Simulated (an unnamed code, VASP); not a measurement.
# Ge (Germanium) in two plane-wave programs

Wanted: the spread between two codes on one cell, functional and k mesh. The cell is taken from a series of runs on this material, whose earlier steps may have relaxed, scaled, displaced or heated it; both programs get it as it stands.

Method: plane waves, with VASP 6.6.1 beside it; r2SCAN, in the unnamed code.

## 1. Starting point

Symmetry: R-3m, No. 166, trigonal system. Conventional cell: a = 4.172 Å, b = 4.172 Å, c = 9.701 Å, α = 90.00°, β = 90.00°, γ = 120.00°. Nearest to Ge lie 4 Ge at 2.47 to 2.53 Å.

## 2. The unnamed code: zone-centre phonons, r2SCAN

The unnamed code runs on its PAW soft_1 files.

Second derivatives magnify differences that forces hide, and they need a tight electronic threshold.

Input file input.yaml:

```yaml
crystal:
  lattice:
    - [-0.1000368137, 2.8503607604, 2.8503607604]
    - [2.8503607604, -0.1000368137, 2.8503607604]
    - [2.8503607604, 2.8503607604, -0.1000368137]
  atoms:
    - { symbol: Ge, position: [0.4978379798, 0.4978379798, 0.4978379798] }
    - { symbol: Ge, position: [0.7521620202, 0.7521620202, 0.7521620202] }
kpoints:
  mp_grid: { grid: [12, 12, 12], shift: [0.5, 0.5, 0.5] }
hamiltonian:
  xc: r2scan
  pseudopotentials: { kind: paw, paw: { folder: soft_1 } }
scf:
  occupations: { method: gaussian, width: 0.02 }
output:
  eigenvalues: true
phonons:
  method: dfpt
```

Command:

```
dft run input.yaml --threads 4 --pin off --max-ram 10240MiB --backend cpu --events-out ev --progress --plain --runs-dir out
```

Numbers of over 12 decimals in the logs are rounded to 6 here.

Log:

```text
Engine: dft, aarch64-unknown-linux-gnu
Pseudopotentials: kind: paw
Pseudopotential: Ge, paw, valence charge 14, recommended cutoff 500 eV (meta_gga), soft_1/Ge.paw
Functional definition: r2SCAN
  parameter k0 = 0.174
  parameter k1 = 0.065
  parameter a1 = 4.9479
  exchange = r2scan_x(k0 = k0, k1 = k1, a1 = a1)
  correlation = r2scan_c
Crystal: 2 atoms, lattice volume = 48.753 Å³
Basis set: ecut = 500 eV, 1247 PW (Γ), exchange–correlation on 160×160×160 points (125 copies of the dense FFT grid, shifted against one another)
Bands: 18, of which v1, the nominal top of the filled ones, is band 14 counted from 1 (13 counted from 0)
Symmetry: 12 space group operations
k-points: 468 of 1728 (irreducible under 2 space group operations, time reversal used)
Non-local potential: Ge, projectors of the file, l = 0: 2, l = 1: 2, l = 2: 3, l = 3: 1
PAW form: soft (Blöchl's): semilocal exchange-correlation on the pseudo side does not see the compensation charge
PAW frozen core: Ge, regenerated for the run's functional (the file was generated under x = pbe(κ = 0.804, μ = 0.219515), c = pbe(β = 0.066725))
PAW one-centre angular grid: Ge, 590 points (default); XC on 160 Gauss nodes
Initial density: superposition of atomic densities (chi_scale 0.1, normalization cell)
Initial wavefunctions: pseudopotential atomic-orbital guess
Functional: x = r2scan, c = r2scan; τ floored in thin density (d = 2e-4 eV/Å³)
iter 1 solved again at ethr=1.53e-3 eV; its pass at ethr=3.10e-3 eV (dr2=4.29e-1 eV) is discarded
SCF iter   1: F=—  HF=-8605.702469 eV  |F-HF|=—  |Δ(HF+E_count)|=         —  Δρ=3.43e-2  dr2=4.33e-1  dr2_τ=3.35e-3  ethr=1.53e-3  ⟨swp⟩=1.0  Hψ=50813  notcnv=0
preconditioner: auto → none  [insulator: Δε(μ)=0.037 eV  Ē_g=24.000 eV  σ=0.020 eV  W_gap=0.64  n_scr=14 (ndim 8)  ℏωp=28.1 eV  f_vac=0.001  D(μ)=0.19/eV (n_scr^D=0)  ε∞_Penn≈2.4]
SCF iter   2: F=—  HF=-8605.733805 eV  |F-HF|=—  |Δ(HF+E_count)|=   3.13e-2  Δρ=1.75e-2  dr2=9.28e-2  dr2_τ=6.51e-4  ethr=1.53e-3  ⟨swp⟩=2.1  Hψ=10373  notcnv=0
SCF iter   3: F=—  HF=-8605.760266 eV  |F-HF|=—  |Δ(HF+E_count)|=   2.65e-2  Δρ=2.55e-3  dr2=1.49e-3  dr2_τ=3.05e-5  ethr=3.31e-4  ⟨swp⟩=3.1  Hψ=16903  notcnv=0
SCF iter   4: F=—  HF=-8605.759070 eV  |F-HF|=—  |Δ(HF+E_count)|=   1.20e-3  Δρ=4.34e-4  dr2=4.16e-5  dr2_τ=9.40e-7  ethr=5.32e-6  ⟨swp⟩=2.1  Hψ=16896  notcnv=0
SCF iter   5: F=—  HF=-8605.759077 eV  |F-HF|=—  |Δ(HF+E_count)|=   6.91e-6  Δρ=1.26e-4  dr2=3.05e-6  dr2_τ=8.56e-8  ethr=1.48e-7  ⟨swp⟩=2.0  Hψ=14978  notcnv=0
SCF iter   6: F=—  HF=-8605.759079 eV  |F-HF|=—  |Δ(HF+E_count)|=   2.46e-6  Δρ=1.29e-5  dr2=3.51e-8  dr2_τ=1.19e-9  ethr=1.09e-8  ⟨swp⟩=3.0  Hψ=14978  notcnv=0
SCF iter   7: F=—  HF=-8605.759079 eV  |F-HF|=—  |Δ(HF+E_count)|=   2.73e-8  Δρ=1.42e-6  dr2=3.32e-10  dr2_τ=1.01e-11  ethr=1.25e-10  ⟨swp⟩=2.0  Hψ=14978  notcnv=0
SCF iter   8: F=-8605.759079 eV  HF=-8605.759079 eV  |F-HF|=1.09e-11  |Δ(HF+E_count)|=  5.11e-10  Δρ=2.04e-7  dr2=9.28e-12  dr2_τ=2.39e-13  ethr=1.00e-12  ⟨swp⟩=4.2  Hψ=37235  notcnv=0
SCF 1 converged in 8 iterations: F = -8605.759079 eV  dr2 = 9.28e-12
  greatest PAW one-centre occupation: 0.998 electrons in one spin orbital (limit 2), on the Ge atom at site 1 (counted from 0), in its partial waves of l = 2
DFPT response loops at Γ: preconditioner auto → Kerker (q_TF=auto, 2.487 Å⁻¹) (partly filled bands, converged f_vac=0.089); β = 1.00, the filter's whole step (`scf.mixing.beta` (0.50) is not read by the response loops under this deck's `scf.mixing.preconditioner`; to damp them name `kerker` or `kerker_dos`, under which they read `scf.mixing.beta`, and type it under 1.00, their step now; both keys bind the ground state too); Broyden in place of MSR1
SCF converged after 8 iterations
Free energy (F): -8605.759079 eV
Harris-Foulkes:  -8605.759079 eV  (|F-HF|=1.09e-11)
Internal energy: -8605.759043 eV  (E = F + TS)
E sigma→0 (E₀):  -8605.759061 eV
Entropy (-TS):   -0.000036 eV (-0.018 meV/atom)
Fermi energy:    7.333888 eV
--- Per-component energies (eV) ---
  E_band       = -342.105272
  E_kinetic    = 183.040867
  E_local      = -4607.404365  (includes V_loc(G=0)·N_el)
  E_nonlocal   = 435.709018
  E_hartree    = 2189.588080
  E_xc         = -130.866483
  E_vxc        = -135.481808  (∫ρ·V_xc dr)
  E_paw        = -4051.808969  (= ΣΔE_a)
  E_vpaw       = -604.302987  (= ΣTr[D̂ρ^β])
  E_aug_tail   = -0.000009  (compensation charges beyond the density's cutoff)
  E_vtau       = 7.157860  (kinetic-family band-sum trace: ∫τ·v_τ [+ j·A + Jᵃ·Aᵃ] dr)
  E_ewald      = -2621.845660
  E_core_change = -2.171521  (= ΣΔE_core)
  E_smearing   = -0.000036  (= −TS)
  E_closure    = -0.000000  (closes the sum)
  Σ components = -8605.759079   (vs F -8605.759079, Δ=0.00e0)
--- Band table (eV; the first three rows and the last of 468) ---
  k-point 0: bands = [... 10 lower, -5.3165, 6.6300, 7.2367, 7.2367, 7.8670, 10.0039, 10.0039, 10.6141]
  k-point 1: bands = [... 10 lower, -5.2058, 5.3373, 7.0950, 7.1868, 8.3223, 10.1098, 10.3689, 11.1029]
  k-point 2: bands = [... 10 lower, -4.9389, 3.7798, 6.7487, 6.9174, 8.4326, 10.5216, 10.8881, 12.1403]
  k-point 467: bands = [... 10 lower, -3.3951, -0.1197, 5.9583, 6.0026, 8.0339, 11.4257, 11.4978, 15.2198]
--- Phonons (Γ-DFPT): 1 representative perturbation + reference, on 468 of 1728 k-points (Σ response iterations 8) ---
  k mesh reduced under 2 symmetry operations, with k and −k counted as one. Each operation leaves every solved perturbation unchanged. A smaller set is not considered because the functional reads the kinetic-energy density
  ASR residual: 1.032e-4 → 0.000e0 eV/Å²; symmetrization residual: 4.201e-12 eV/Å²
  ASR residual per site (eV/Å²): 1.03e-4 1.03e-4
  Γ frequencies (cm⁻¹): 0.00 0.00 0.00 267.60 267.60 286.84
  non-analytic LO–TO correction: not included (Born effective charges unavailable; polar crystals: no LO–TO splitting at Γ)
```

It took 55 s on 4 threads of Arm Neoverse V2, shared host; peak memory 2.3 GiB.

(Continued in part 2 of 3.)

[Lines on the potential files, build, host, timing and source positions are cut from VASP's logs without a mark.]

[Logs are printed without paths, hosts, clocks, repeated set-up lines and the standing remarks that a program may print on its own settings, such as how far it seeks lower states.]

[Hosts, paths, dates, database ids (printed as entryN), source tags and the programs' standing remarks are cut or masked in the printed files.]

[VASP runs that did not converge can be left out without a line of their own.]
